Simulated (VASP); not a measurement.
**TiSb: the relaxed cell at several levels**

How close do the usual functionals, with and without dispersion, come to the cell of TiSb? The levels: PBEsol, LDA, PBE, r2SCAN and PBEsol + D3(BJ). LASPH is on for some levels and off for others; the table marks which. The start is a cell from a database of measured crystal structures.

Program: VASP 6.6.1. Level of theory: PBEsol; plane waves and PAW (Ti_sv, Sb), in the first sound run; inputs show where later runs differ. Results are calculated unless marked as measured.

## 1. The starting structure

Before any relaxation, the start is as follows. The structure is hexagonal, space group P6_3/mmc (No. 194). The conventional cell has a = 4.103 Å, b = 4.103 Å, c = 6.284 Å, α = 90.00°, β = 90.00°, γ = 120.00°. Nearest to Ti lie 6 Sb at 2.84 Å and 2 Ti at 3.14 Å. Sb has 6 Ti at 2.84 Å nearest. Farther neighbours are not listed.

As a file:

```cif
data_structure
_symmetry_space_group_name_H-M 'P6_3/mmc'
_symmetry_Int_Tables_number 194
_cell_length_a 4.1033
_cell_length_b 4.1033
_cell_length_c 6.2836
_cell_angle_alpha 90.000
_cell_angle_beta 90.000
_cell_angle_gamma 120.000
_cell_volume 91.62
loop_
_atom_site_label
_atom_site_type_symbol
_atom_site_symmetry_multiplicity
_atom_site_Wyckoff_symbol
_atom_site_fract_x
_atom_site_fract_y
_atom_site_fract_z
_atom_site_occupancy
Ti1 Ti 2 a 0.00000 0.00000 0.00000 1
Sb1 Sb 2 c 0.33333 0.66667 0.25000 1
```

## 2. Relaxation with PBEsol

Properties are meant for the cell that this level of theory prefers, so cell and atoms are relaxed first (ISIF = 3) until forces and stress are small; EDIFFG sets the threshold. PBEsol restores the gradient expansion of exchange and is tuned for the cells of solids.

INCAR reads:

```
SYSTEM = TiSb
PREC = Accurate
ENCUT = 520
EDIFF = 1E-06
NELM = 100
ISMEAR = -1
SIGMA = 0.05
LREAL = .FALSE.
ALGO = Normal
GGA = PS
NBANDS = 23
LORBIT = 11
LWAVE = .FALSE.
LCHARG = .FALSE.
KPAR = 2
IBRION = 2
NSW = 60
ISIF = 3
EDIFFG = -0.01
```

POSCAR reads:

```
TiSb
1.0
    4.1033000000      0.0000000000      0.0000000000
   -2.0516500000      3.5535620393      0.0000000000
    0.0000000000      0.0000000000      6.2836000000
Ti Sb
2 2
Direct
    0.0000000000      0.0000000000      0.0000000000
    0.0000000000      0.0000000000      0.5000000000
    0.3333333333      0.6666666667      0.2500000000
    0.6666666667      0.3333333333      0.7500000000
```

KPOINTS reads:

```
Automatic mesh
0
Gamma
6 6 4
0 0 0
```

The projector-augmented-wave data sets are Ti_sv and Sb (PBE family, release 64).

Started as:

```bash
$ mpirun -np 2 vasp_std
```

The log of the run:

```text
[banner, memory and clock lines left out]
running    2 mpi-ranks, on    1 nodes
 distrk:  each k-point on    1 cores,    2 groups
 distr:  one band on    1 cores,    1 groups

 POSCAR found type information on POSCAR TiSb
 POSCAR found :  2 types and       4 ions
|                                                                             |
|               ----> ADVICE to this user running VASP <----                  |
|                                                                             |
|     You enforced a specific xc type in the INCAR file but a different       |
|     [... a line on the potential file left out ...]
|     I HOPE YOU KNOW WHAT YOU ARE DOING!                                     |
|                                                                             |

 LDA part: xc-table for (Slater+PW92), standard interpolation
 POSCAR, INCAR and KPOINTS ok, starting setup
 FFT: planning ... GRIDC
 FFT: planning ... GRID_SOFT
 FFT: planning ... GRID
 WAVECAR not read
 entering main loop
       N       E                     dE             d eps       ncg     rms          rms(c)
DAV:   1     0.339521546956E+03    0.33952E+03   -0.15833E+04   966   0.149E+03
DAV:   2     0.570247124738E+01   -0.33382E+03   -0.32651E+03  1015   0.426E+02
DAV:   3    -0.290035434160E+02   -0.34706E+02   -0.33948E+02  1688   0.123E+02
DAV:   4    -0.315177524613E+02   -0.25142E+01   -0.24985E+01  1450   0.286E+01
DAV:   5    -0.316830783427E+02   -0.16533E+00   -0.16530E+00  1394   0.581E+00    0.138E+01
DAV:   6    -0.282491192595E+02    0.34340E+01   -0.36485E+01  1257   0.434E+01    0.582E+00
DAV:   7    -0.277632944903E+02    0.48582E+00   -0.61041E+00  1257   0.182E+01    0.325E+00
DAV:   8    -0.277291776901E+02    0.34117E-01   -0.73985E-01  1356   0.613E+00    0.123E+00
DAV:   9    -0.277063610825E+02    0.22817E-01   -0.18179E-01  1286   0.331E+00    0.347E-01
DAV:  10    -0.277071744252E+02   -0.81334E-03   -0.50502E-03  1438   0.587E-01    0.102E-01
DAV:  11    -0.277073055570E+02   -0.13113E-03   -0.14308E-03  1423   0.239E-01    0.861E-02
DAV:  12    -0.277072219204E+02    0.83637E-04   -0.59545E-04  1314   0.170E-01    0.658E-03
DAV:  13    -0.277072209140E+02    0.10064E-05   -0.12602E-05  1275   0.274E-02    0.490E-03
DAV:  14    -0.277072209007E+02    0.13290E-07   -0.53134E-07   785   0.781E-03
   1 F= -.27707221E+02 E0= -.27689848E+02  d E =-.277072E+02
 curvature:   0.00 expect dE= 0.000E+00 dE for cont linesearch  0.000E+00
 trial: gam= 0.00000 g(F)=  0.792E-49 g(S)=  0.423E+00 ort = 0.000E+00 (trialstep = 0.100E+01)
 search vector abs. value=  0.423E+00
 bond charge predicted
       N       E                     dE             d eps       ncg     rms          rms(c)
DAV:   1    -0.332832313105E+02   -0.55760E+01   -0.13341E+02  1101   0.124E+02    0.193E+01
DAV:   2    -0.283780902307E+02    0.49051E+01   -0.35336E+01  1315   0.564E+01    0.560E+00
DAV:   3    -0.277631690831E+02    0.61492E+00   -0.30491E+00  1299   0.120E+01    0.290E+00
DAV:   4    -0.276729598645E+02    0.90209E-01   -0.12428E+00  1470   0.736E+00    0.171E+00
DAV:   5    -0.277064683465E+02   -0.33508E-01   -0.17197E-01  1372   0.369E+00    0.550E-01
DAV:   6    -0.277409403421E+02   -0.34472E-01   -0.94795E-02  1444   0.160E+00    0.408E-01
DAV:   7    -0.277427445986E+02   -0.18043E-02   -0.13723E-02  1441   0.804E-01    0.139E-01
DAV:   8    -0.277431821774E+02   -0.43758E-03   -0.10352E-03  1353   0.197E-01    0.462E-02
DAV:   9    -0.277431929897E+02   -0.10812E-04   -0.24545E-04  1423   0.986E-02    0.141E-02
DAV:  10    -0.277431910590E+02    0.19307E-05   -0.19924E-05  1392   0.322E-02    0.399E-03
DAV:  11    -0.277431913152E+02   -0.25617E-06   -0.51039E-07   707   0.681E-03
   2 F= -.27743191E+02 E0= -.27727721E+02  d E =-.359704E-01
[...]
3 F= -.27830760E+02 E0= -.27814508E+02  d E =-.123539E+00
[...]
4 F= -.27830738E+02 E0= -.27814508E+02  d E =-.123518E+00
[...]
5 F= -.27833485E+02 E0= -.27817440E+02  d E =-.274622E-02
[...]
6 F= -.27836295E+02 E0= -.27820805E+02  d E =-.555687E-02
[...]
7 F= -.27836313E+02 E0= -.27820881E+02  d E =-.557477E-02
[...]
8 F= -.27836258E+02 E0= -.27820769E+02  d E =0.554028E-04
 trial-energy change:    0.000055  1 .order    0.000045   -0.000224    0.000315
 step:   0.5343(harm=  0.5715)  dis= 0.00000  next Energy=   -27.836356 (dE=-0.431E-04)
 bond charge predicted
       N       E                     dE             d eps       ncg     rms          rms(c)
DAV:   1    -0.278379332673E+02   -0.16755E-02   -0.36196E-02  1180   0.212E+00    0.327E-01
DAV:   2    -0.278367579353E+02    0.11753E-02   -0.17305E-02  1360   0.110E+00    0.109E-01
DAV:   3    -0.278363806632E+02    0.37727E-03   -0.21792E-03  1360   0.324E-01    0.562E-02
DAV:   4    -0.278363385123E+02    0.42151E-04   -0.43249E-04  1510   0.128E-01    0.271E-02
DAV:   5    -0.278363449072E+02   -0.63949E-05   -0.23070E-05  1308   0.380E-02    0.169E-02
DAV:   6    -0.278363561009E+02   -0.11194E-04   -0.56875E-06  1317   0.137E-02    0.769E-03
DAV:   7    -0.278363623390E+02   -0.62382E-05   -0.15335E-05  1496   0.163E-02    0.303E-03
DAV:   8    -0.278363623327E+02    0.63496E-08   -0.45565E-07   562   0.511E-03
   9 F= -.27836362E+02 E0= -.27820908E+02  d E =-.491219E-04
 curvature:  -0.29 expect dE=-0.470E-07 dE for cont linesearch -0.400E-07
 trial: gam= 0.00000 g(F)=  0.165E-48 g(S)=  0.164E-06 ort =-0.479E-05 (trialstep = 0.121E+01)
 search vector abs. value=  0.164E-06
 reached required accuracy - stopping structural energy minimisation
```

The job ended after 3.8 min (2 MPI ranks of AMD EPYC 7R43, shared host; peak memory 0.38 GiB; 7.1 min of CPU time).

Lines that name or quote the potential files are left out of all logs, and their timing lines are given in words.

OUTCAR, selected parts (step 2):

```text
ion  position               nearest neighbor table
   1  0.000  0.000  0.000-   3 2.84   4 2.84   3 2.84   4 2.84   4 2.84   3 2.84
   2  0.000  0.000  0.500-   3 2.84   4 2.84   3 2.84   4 2.84   4 2.84   3 2.84
   3  0.333  0.667  0.250-   1 2.84   2 2.84   1 2.84   2 2.84   1 2.84   2 2.84
   4  0.667  0.333  0.750-   1 2.84   2 2.84   1 2.84   2 2.84   1 2.84   2 2.84

  LATTYP: Found a hexagonal cell.
 ALAT       =     4.1033000000
 C/A-ratio  =     1.5313528136

 Subroutine GETGRP returns: Found 24 space group operations
 (whereof 12 operations were pure point group operations)

The static configuration has the point symmetry D_3d.
 The point group associated with its full space group is D_6h.

 Found     21 irreducible k-points:

   k-points           NKPTS =     21   k-points in BZ     NKDIM =     21   number of bands    NBANDS=     23

   dimension x,y,z NGX =    32 NGY =   32 NGZ =   48
   dimension x,y,z NGXF=    64 NGYF=   64 NGZF=   96

   ENCUT  =  520.0 eV  38.22 Ry    6.18 a.u.   7.63  7.63 11.68*2*pi/ulx,y,z

   NELECT =      34.0000    total number of electrons

 k-points in reciprocal lattice and weights: Automatic mesh
   0.00000000  0.00000000  0.00000000       0.007
   0.16666667 -0.00000000  0.00000000       0.042
   0.33333333 -0.00000000  0.00000000       0.042
   0.50000000  0.00000000  0.00000000       0.021
   0.16666667  0.16666667  0.00000000       0.042
   0.33333333  0.16666667  0.00000000       0.083
   0.33333333  0.33333333  0.00000000       0.014
   0.00000000  0.00000000  0.25000000       0.014
   0.16666667 -0.00000000  0.25000000       0.083
[...]
0.33333333  0.16666667  0.50000000       0.083
   0.33333333  0.33333333  0.50000000       0.014

 average (electrostatic) potential at core
       1 -72.3696       2 -72.3696       3 -83.2841       4 -83.2841

 E-fermi :   8.6910

 k-point     1 :       0.0000    0.0000    0.0000
  band No.  band energies     occupation
    ...
     14       7.5687      2.00000
     15       8.4595      1.98070
     16       8.4595      1.98070
     17       8.6847      1.06314
     18       8.6847      1.06314
     19       9.9686      0.00000
     20       9.9686      0.00000
     21       9.9879      0.00000
     22       9.9879      0.00000
     23      10.4462      0.00000

 k-point     2 :       0.1667   -0.0000    0.0000
  band No.  band energies     occupation
    ...
     13       6.2551      2.00000
     14       7.0082      2.00000
     15       7.8107      2.00000
     16       7.8160      2.00000
     17       7.8931      2.00000
     18       8.8742      0.05000
     19       9.6835      0.00000
     20       9.7290      0.00000
     21       9.9823      0.00000
     22      10.1807      0.00000
    ...

 k-point     3 :       0.3333   -0.0000    0.0000
  band No.  band energies     occupation
    ...
     13       5.7103      2.00000
     14       6.3284      2.00000
     15       6.7461      2.00000
     16       7.3725      2.00000
     17       7.5476      2.00000
     18       9.3054      0.00001
     19       9.5095      0.00000
     20       9.6153      0.00000
     21       9.7682      0.00000
     22       9.9913      0.00000
    ...

  Total       -0.0025283     -0.0025283     -0.0009040      0.0000000      0.0000000      0.0000000
  in kB       -0.0475397     -0.0475397     -0.0169970      0.0000000      0.0000000      0.0000000
  external PRESSURE =      -0.0373588 kB  Pullay stress =       0.0000000 kB

  energy-cutoff  :      520.00
  volume of cell :       85.21
      direct lattice vectors                 reciprocal lattice vectors
     3.969245679  0.000000000  0.000000000     0.251937038  0.145455917 -0.000000000
    -1.984622839  3.437467592  0.000000000    -0.000000000  0.290911834 -0.000000000
     0.000000000  0.000000000  6.245166823    -0.000000000 -0.000000000  0.160123825

 POSITION                                       TOTAL-FORCE (eV/Angst)
 -----------------------------------------------------------------------------------
      0.00000      0.00000      0.00000        -0.000000      0.000000     -0.000000
      0.00000      0.00000      3.12258         0.000000     -0.000000     -0.000000
     -0.00000      2.29165      1.56129         0.000000      0.000000      0.000000
      1.98462      1.14582      4.68388        -0.000000     -0.000000     -0.000000
 -----------------------------------------------------------------------------------
    total drift:                                0.000000     -0.000000      0.000000

  FREE ENERGIE OF THE ION-ELECTRON SYSTEM (eV)
  ---------------------------------------------------
  free  energy   TOTEN  =       -27.8363623327 eV

  energy  without entropy=      -27.8054530695  energy(sigma->0) =      -27.82090770

 reached required accuracy - stopping structural energy minimisation

 total charge
# of ion       s       p       d       tot
------------------------------------------
    1        2.168   6.114   1.954  10.236
    2        2.168   6.114   1.954  10.236
    3        1.118   1.417   0.045   2.580
    4        1.118   1.417   0.045   2.580
--------------------------------------------------
tot          6.570  15.063   3.997  25.631

[... 3 further parts left out ...]
```

CONTCAR:

```
TiSb
   1.00000000000000
     3.9692456786244446    0.0000000000000000    0.0000000000000000
    -1.9846228393122223    3.4374675915064099    0.0000000000000000
     0.0000000000000000    0.0000000000000000    6.2451668232626369
  Ti              Sb
     2     2
Direct
     0.0000000000000000    0.0000000000000000    0.0000000000000000
     0.0000000000000000    0.0000000000000000    0.5000000000000000
     0.3333333332999970    0.6666666667000030    0.2500000000000000
     0.6666666667000030    0.3333333332999970    0.7500000000000000
```

The k-mesh is coarse for a metal. The PAW data sets were made with PBE, which is usual practice but a small mismatch for other functionals. The run keeps the 24 symmetry operations of its start, so it cannot find a distortion of lower symmetry.

Step by step:

| step | energy less that of the first step (eV) | largest force (eV/Å) | pressure (GPa) | volume (Å³) |
| --- | --- | --- | --- | --- |
| 1 | 0.0000 | 0.0000 | -5.97 | 91.62 |
| 2 | -0.0360 | 0.0000 | 6.35 | 80.76 |
| 3 | -0.1235 | 0.0000 | -0.02 | 85.46 |
| 4 | -0.1235 | 0.0000 | 0.11 | 85.34 |
| 5 | -0.1263 | 0.0000 | 0.13 | 85.28 |
| 6 | -0.1291 | 0.0000 | 0.13 | 85.11 |
| 7 | -0.1291 | 0.0000 | 0.13 | 85.10 |
| 8 | -0.1290 | 0.0000 | -0.18 | 85.38 |
| 9 | -0.1291 | 0.0000 | 0.00 | 85.21 |

```csv
"conventional cell, symmetrised",before,after,change
a (Å),4.103,3.969,-3.3 %
b (Å),4.103,3.969,-3.3 %
c (Å),6.284,6.245,-0.6 %
volume (Å³/atom),22.91,21.30,-7.0 %
```

Final coordinates:

```xyz
4
Lattice="3.9692 0.0000 0.0000 -1.9846 3.4375 0.0000 0.0000 0.0000 6.2452" Properties=species:S:1:pos:R:3 pbc="T T T"
Ti    0.0000    0.0000    0.0000
Ti    0.0000    0.0000    3.1226
Sb    0.0000    2.2916    1.5613
Sb    1.9846    1.1458    4.6839
```

This step gave:

- electrons: 34
- bands: 23
- irreducible k-points: 21
- symmetry operations: 24
- free energy (TOTEN): -27.84 eV
- energy at zero smearing: -27.82 eV
- Fermi energy: 8.691 eV
- pressure: -0.003736 GPa
- metallic: yes
- SCF cycles over all ionic steps: 78

It ends with forces that vanish by symmetry and a pressure of 0.00 GPa. The volume lies -7.0 % from that of the database's start, which holds the thermal and zero-point expansion of its experiment. The conventional cell has a = 3.969 and c = 6.245 Å.

[end of part 1 of 3]

[Lines on the potential files, build, host, timing and source positions are cut from VASP's logs without a mark.]

[Logs are printed without paths, hosts, clocks, repeated set-up lines and the standing remarks that a program may print on its own settings, such as how far it seeks lower states.]

[Hosts, paths, dates, database ids (printed as entryN), source tags and the programs' standing remarks are cut or masked in the printed files.]

[A measured line is paired with the nearest computed mode of its activity, which favours agreement.]

[In band tables of VASP the shares of atoms and orbitals are scaled to a sum of 1 inside the atoms' spheres.]
